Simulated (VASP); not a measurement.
# RbBH4 (F-43m) in VASP: single point with r2SCAN

Aim: the single point of RbBH4 with r2SCAN.

Everything below comes from runs of VASP 6.6.1. Logs are shortened: lines on timing, memory, paths and dates and some standing lists are left out, and cuts for length are marked.

## Step 1: Starting point

It takes space group F-43m (No. 216, cubic). Conventional cell: a = 6.906 Å, b = 6.906 Å, c = 6.906 Å, α = 90.00°, β = 90.00°, γ = 90.00°. Around Rb (site symmetry -43m) lie 12 H at 2.92 Å. Around B (site symmetry -43m) lie 4 H at 1.23 Å. Around H (site symmetry 3m) lie 1 B at 1.23 Å.

The cell comes from a database or a generator and needn't be the stable form of this composition.

## Step 2: Single point, r2SCAN

POSCAR

```
RbBH4
1.0
    0.0000000000      3.4532400000      3.4532400000
    3.4532400000      0.0000000000      3.4532400000
    3.4532400000      3.4532400000      0.0000000000
Rb B H
1 1 4
Direct
    0.0000000000      0.0000000000      0.0000000000
    0.5000000000      0.5000000000      0.5000000000
    0.6024150000      0.6024150000      0.6024150000
    0.1927540000      0.6024150000      0.6024150000
    0.6024150000      0.6024150000      0.1927540000
    0.6024150000      0.1927540000      0.6024150000
```

INCAR.step1

```
SYSTEM = RbBH4
PREC = Accurate
ENCUT = 520
ISMEAR = 0
SIGMA = 0.01
LREAL = .FALSE.
LASPH = .TRUE.
NELM = 100
NBANDS = 17
GGA = PE
ALGO = Normal
EDIFF = 1E-4
LWAVE = .TRUE.
LCHARG = .FALSE.
```

INCAR.step2

```
SYSTEM = RbBH4
PREC = Accurate
ENCUT = 520
EDIFF = 1E-7
ISMEAR = 0
SIGMA = 0.01
LREAL = .FALSE.
LASPH = .TRUE.
NELM = 100
ALGO = Normal
ISIF = 2
LWAVE = .FALSE.
LCHARG = .FALSE.
METAGGA = R2SCAN
LMIXTAU = .TRUE.
NBANDS = 17
ISTART = 1
```

KPOINTS

```
Automatic mesh
0
G
  4 4 4
  0 0 0
```

Potentials or basis: VASP PAW PBE potentials, release 64 (Rb_sv, B, H).

On the command line:

```console
cat potpaw_PBE.64/Rb_sv/POTCAR potpaw_PBE.64/B/POTCAR potpaw_PBE.64/H/POTCAR > POTCAR
cp INCAR.step1 INCAR
mpirun -np 1 vasp_std > vasp.out
cp INCAR.step2 INCAR
mpirun -np 1 vasp_std > vasp.out
```

OUTCAR:

```text
SYSTEM = RbBH4
   PREC = Accurate
   ENCUT = 520
   EDIFF = 1E-7
   ISMEAR = 0
   LREAL = .FALSE.
   LASPH = .TRUE.
   NELM = 100
   ISIF = 2
   METAGGA = R2SCAN
   ISTART = 1

 ion  position               nearest neighbor table
   1  0.000  0.000  0.000-   5 2.92   6 2.92   4 2.92   5 2.92   4 2.92   6 2.92   3 2.92   3 2.92
                             3 2.92   4 2.92   5 2.92   6 2.92   2 3.45   2 3.45   2 3.45   2 3.45
   2  0.500  0.500  0.500-   3 1.23   4 1.23   5 1.23   6 1.23   1 3.45   1 3.45   1 3.45   1 3.45
                             1 3.45   1 3.45
   3  0.602  0.602  0.602-   2 1.23   1 2.92   1 2.92   1 2.92
   4  0.193  0.602  0.602-   2 1.23   1 2.92   1 2.92   1 2.92
   5  0.602  0.602  0.193-   2 1.23   1 2.92   1 2.92   1 2.92
   6  0.602  0.193  0.602-   2 1.23   1 2.92   1 2.92   1 2.92

  LATTYP: Found a face centered cubic cell.
 ALAT       =     6.9064800000

  Lattice vectors:

 A1 = (   0.0000000000,   3.4532400000,   3.4532400000)
 A2 = (   3.4532400000,   0.0000000000,   3.4532400000)
 A3 = (   3.4532400000,   3.4532400000,   0.0000000000)

Analysis of symmetry for initial positions (statically):
=====================================================================
 Subroutine PRICEL returns:
 Original cell was already a primitive cell.

 Routine SETGRP: Setting up the symmetry group for a
 face centered cubic supercell.

 Subroutine GETGRP returns: Found 24 space group operations
 (whereof 24 operations were pure point group operations)
 out of a pool of 48 trial point group operations.

The static configuration has the point symmetry T_d .

Analysis of symmetry for dynamics (positions and initial velocities):
=====================================================================
 Subroutine PRICEL returns:
 Original cell was already a primitive cell.

 Routine SETGRP: Setting up the symmetry group for a
 face centered cubic supercell.

 Subroutine GETGRP returns: Found 24 space group operations
 (whereof 24 operations were pure point group operations)
 out of a pool of 48 trial point group operations.

The dynamic configuration has the point symmetry T_d .

 Subroutine INISYM returns: Found 24 space group operations
 (whereof 24 operations are pure point group operations),
 and found     1 'primitive' translations

----------------------------------------------------------------------------------------

                                     Primitive cell

  volume of cell :      82.3589

  direct lattice vectors                    reciprocal lattice vectors
     0.000000000  3.453240000  3.453240000    -0.144791558  0.144791558  0.144791558
     3.453240000  0.000000000  3.453240000     0.144791558 -0.144791558  0.144791558
     3.453240000  3.453240000  0.000000000     0.144791558  0.144791558 -0.144791558

  length of vectors
     4.883618842  4.883618842  4.883618842     0.250786335  0.250786335  0.250786335

  position of ions in fractional coordinates (direct lattice)
     0.000000000  0.000000000  0.000000000
     0.500000000  0.500000000  0.500000000
     0.602415000  0.602415000  0.602415000
     0.192754000  0.602415000  0.602415000
     0.602415000  0.602415000  0.192754000
     0.602415000  0.192754000  0.602415000

  ion indices of the primitive-cell ions
   primitive index   ion index
                 1           1
                 2           2
                 3           3
                 4           4
                 5           5
                 6           6

----------------------------------------------------------------------------------------

 KPOINTS: Automatic mesh

Automatic generation of k-mesh.
 Grid dimensions read from file:
 generate k-points for:    4    4    4

 Generating k-lattice:

  Cartesian coordinates                     Fractional coordinates (reciprocal lattice)
    -0.036197890  0.036197890  0.036197890     0.250000000  0.000000000  0.000000000
     0.036197890 -0.036197890  0.036197890     0.000000000  0.250000000  0.000000000
     0.036197890  0.036197890 -0.036197890     0.000000000  0.000000000  0.250000000

  Length of vectors
     0.062696584  0.062696584  0.062696584

  Shift w.r.t. Gamma in fractional coordinates (k-lattice)
     0.000000000  0.000000000  0.000000000

 Subroutine IBZKPT returns following result:
 ===========================================

 Found      8 irreducible k-points:

 Following reciprocal coordinates:
            Coordinates               Weight
  0.000000  0.000000  0.000000      1.000000
  0.250000  0.000000  0.000000      8.000000
  0.500000  0.000000  0.000000      4.000000
  0.250000  0.250000  0.000000      6.000000
  0.500000  0.250000  0.000000     24.000000
 -0.250000  0.250000  0.000000     12.000000
  0.500000  0.500000  0.000000      3.000000
 -0.250000  0.500000  0.250000      6.000000
   k-points           NKPTS =      8   k-points in BZ     NKDIM =      8   number of bands    NBANDS=     17
   number of dos      NEDOS =    301   number of ions     NIONS =      6
   total plane-waves  NPLWV =  46656
   dimension x,y,z NGX =    36 NGY =   36 NGZ =   36
   dimension x,y,z NGXF=    72 NGYF=   72 NGZF=   72
   ions per type =               1   1   4
   NGX,Y,Z   is equivalent  to a cutoff of  12.25, 12.25, 12.25 a.u.
   NGXF,Y,Z  is equivalent  to a cutoff of  24.51, 24.51, 24.51 a.u.
 SYSTEM =  RbBH4
   PREC   = accura    normal or accurate (medium, high low for compatibility)
   ISTART =      1    job   : 0-new  1-cont  2-samecut
   ICHARG =      0    charge: 1-file 2-atom 10-const
   ISPIN  =      1    spin polarized calculation?
   LNONCOLLINEAR =      F non collinear calculations
   LSORBIT =      F    spin-orbit coupling
   LASPH  =      T    aspherical Exc in radial PAW
   ENCUT  =  520.0 eV  38.22 Ry    6.18 a.u.   9.08  9.08  9.08*2*pi/ulx,y,z
   NELM   =    100;   NELMIN=  2; NELMDL=  0     # of ELM steps
   EDIFF  = 0.1E-06   stopping-criterion for ELM
   LREAL  =      F    real-space projection
   EDIFFG = 0.1E-05   stopping-criterion for IOM
   NSW    =      0    number of steps for IOM
   IBRION =     -1    ionic relax: 0-MD 1-quasi-New 2-CG
   NFREE  =      0    steps in history (QN), initial steepest desc. (CG)
   ISIF   =      2    stress and relaxation
   ISYM   =      2    0-nonsym 1-usesym 2-fastsym
   POTIM  = 0.5000    time-step for ionic-motion
   TEBEG  =    0.0;   TEEND  =   0.0 temperature during run
   PSTRESS=    0.0 pullay stress
   NELECT =      16.0000    total number of electrons
   NUPDOWN=      -1.0000    fix difference up-down
   EMIN   =  10.00;   EMAX   =-10.00  energy-range for DOS
   EFERMI =   0.00;   METHOD = LEGACY
   ISMEAR =     0;   SIGMA  =   0.01  broadening in eV -4-tet -1-fermi 0-gaus
   EFERMI_NEDOS =   21; number of points for ismear=-14 and -15
   IALGO  =     38    algorithm
   IMIX   =      4    mixing-type and parameters
     AMIX     =   0.40;   BMIX     =  1.00
     AMIX_MAG =   1.60;   BMIX_MAG =  1.00
  volume/ion in A,a.u.               =      13.73        92.63
  Fermi-wavevector in a.u.,A,eV,Ry     =   0.948152  1.791748 12.231537  0.898993
  Thomas-Fermi vector in A             =   2.076313
   LORBIT       =      0    0 simple, 1 ext, 2 COOP (PROOUT), +10 PAW based schemes
   METAGGA = R2SCAN    functional components
   LHFCALC =     F    Hartree Fock is set to
   AEXX    =    0.0000 exact exchange contribution
   IVDW    =     0    specifies the selected vdW correction
   LEPSILON=     F    determine dielectric tensor
   LRPA    =     F    only Hartree local field effects (RPA)
 non-spin polarized calculation
 Gauss-broadening in eV      SIGMA  =   0.01
  energy-cutoff  :      520.00
  volume of cell :       82.36
 maximum number of plane-waves:      2252
   NGX = 19   NGY = 19   NGZ = 19

 number of electron      15.9999999 magnetization

 Free energy of the ion-electron system (eV)
  ---------------------------------------------------
  ext. energy  EPLUGINS =         0.00000000
  ---------------------------------------------------
  free energy    TOTEN  =       -37.78541939 eV

  energy without entropy =      -37.78541939  energy(sigma->0) =      -37.78541939

 E-fermi :  -3.7243     XC(G=0):  -7.6336

 val. band max:       -3.7961305469   @ k =   0.0000   0.0000   0.0000
 cond. band min:       2.6773526200   @ k =   0.5000   0.5000   0.0000
 fundamental gap:      6.4734831670
 Fermi energy:        -3.7243022033

 k-point     1 :       0.0000    0.0000    0.0000
  band No.  band energies     occupation
      1     -28.1587      2.00000
      2     -11.6848      2.00000
      3     -11.6848      2.00000
      4     -11.6848      2.00000
      5      -9.8207      2.00000
      6      -3.7962      2.00000
[... 9 lines left out ...]
     16      11.7776      0.00000
     17      11.7777      0.00000

 k-point     2 :       0.2500    0.0000    0.0000
  band No.  band energies     occupation
      1     -28.1546      2.00000
      2     -11.9018      2.00000
      3     -11.6902      2.00000
      4     -11.6902      2.00000
      5      -9.4409      2.00000
      6      -4.3409      2.00000
[... 9 lines left out ...]
     16       9.5921      0.00000
     17      10.2430      0.00000

 k-point     3 :       0.5000    0.0000    0.0000
  band No.  band energies     occupation
      1     -28.1504      2.00000
      2     -12.0725      2.00000
      3     -11.6955      2.00000
      4     -11.6955      2.00000
      5      -9.0776      2.00000
      6      -4.8594      2.00000
[... 72 lines left out ...]
 k-point     7 :       0.5000    0.5000    0.0000
  band No.  band energies     occupation
      1     -28.1478      2.00000
      2     -11.8817      2.00000
      3     -11.7597      2.00000
      4     -11.7597      2.00000
      5      -9.4557      2.00000
      6      -4.5386      2.00000
[... 9 lines left out ...]
     16       9.3772      0.00000
     17       9.3772      0.00000

 k-point     8 :      -0.2500    0.5000    0.2500
  band No.  band energies     occupation
      1     -28.1478      2.00000
      2     -11.8367      2.00000
      3     -11.8212      2.00000
      4     -11.8045      2.00000
      5      -9.2898      2.00000
      6      -4.5374      2.00000
[... 9 lines left out ...]
     16       9.1297      0.00000
     17       9.1587      0.00000

------------------------ aborting loop because EDIFF is reached ----------------------------------------

  FORCE on cell =-STRESS in cart. coord.  units (eV):
  Direction    XX          YY          ZZ          XY          YZ          ZX
  --------------------------------------------------------------------------------------
  -------------------------------------------------------------------------------------
  Total        0.0481523      0.0481523      0.0481523      0.0000000     -0.0000000      0.0000000
  in kB        0.9367354      0.9367354      0.9367354      0.0000000     -0.0000000      0.0000000
  external PRESSURE =       0.9367354 kB  Pullay stress =       0.0000000 kB

 VOLUME and BASIS-vectors are now :
 -----------------------------------------------------------------------------
  energy-cutoff  :      520.00
  volume of cell :       82.36
      direct lattice vectors                 reciprocal lattice vectors
     0.000000000  3.453240000  3.453240000    -0.144791558  0.144791558  0.144791558
     3.453240000  0.000000000  3.453240000     0.144791558 -0.144791558  0.144791558
     3.453240000  3.453240000  0.000000000     0.144791558  0.144791558 -0.144791558

 POSITION                                       TOTAL-FORCE (eV/Angst)
 -----------------------------------------------------------------------------------
      0.00000      0.00000      0.00000        -0.000000     -0.000000     -0.000000
      3.45324      3.45324      3.45324        -0.000000     -0.000000     -0.000000
      4.16057      4.16057      4.16057         0.001592      0.001592      0.001592
      4.16057      2.74591      2.74591         0.001592     -0.001592     -0.001592
      2.74591      2.74591      4.16057        -0.001592     -0.001592      0.001592
      2.74591      4.16057      2.74591        -0.001592      0.001592     -0.001592
 -----------------------------------------------------------------------------------
    total drift:                                0.000382      0.000382      0.000381

  FREE ENERGIE OF THE ION-ELECTRON SYSTEM (eV)
  ---------------------------------------------------
  free  energy   TOTEN  =       -37.7854193930 eV

  energy  without entropy=      -37.7854193930  energy(sigma->0) =      -37.78541939
```

Run time: 40 s. Hardware: 1 thread of Intel Xeon Platinum 8488C (Sapphire Rapids), shared host; peak memory 0.22 GiB.

What came out:

```
Free energy            : -37.7854 eV
Pressure               : 0.1 GPa
Band gap on the k mesh : 6.47 eV, indirect (least direct gap 6.58 eV)
```

Forces on the atoms (eV/Å):
```
Rb   0.000  0.000  0.000
B    0.000  0.000  0.000
H    0.002  0.002  0.002
H    0.002 -0.002 -0.002
H   -0.002 -0.002  0.002
H   -0.002  0.002 -0.002
```

Caveat: the PAW data sets were made with another functional, which shifts forces and pressure a little. r2SCAN opens gaps a little over a GGA but as a rule still falls short of measured ones.
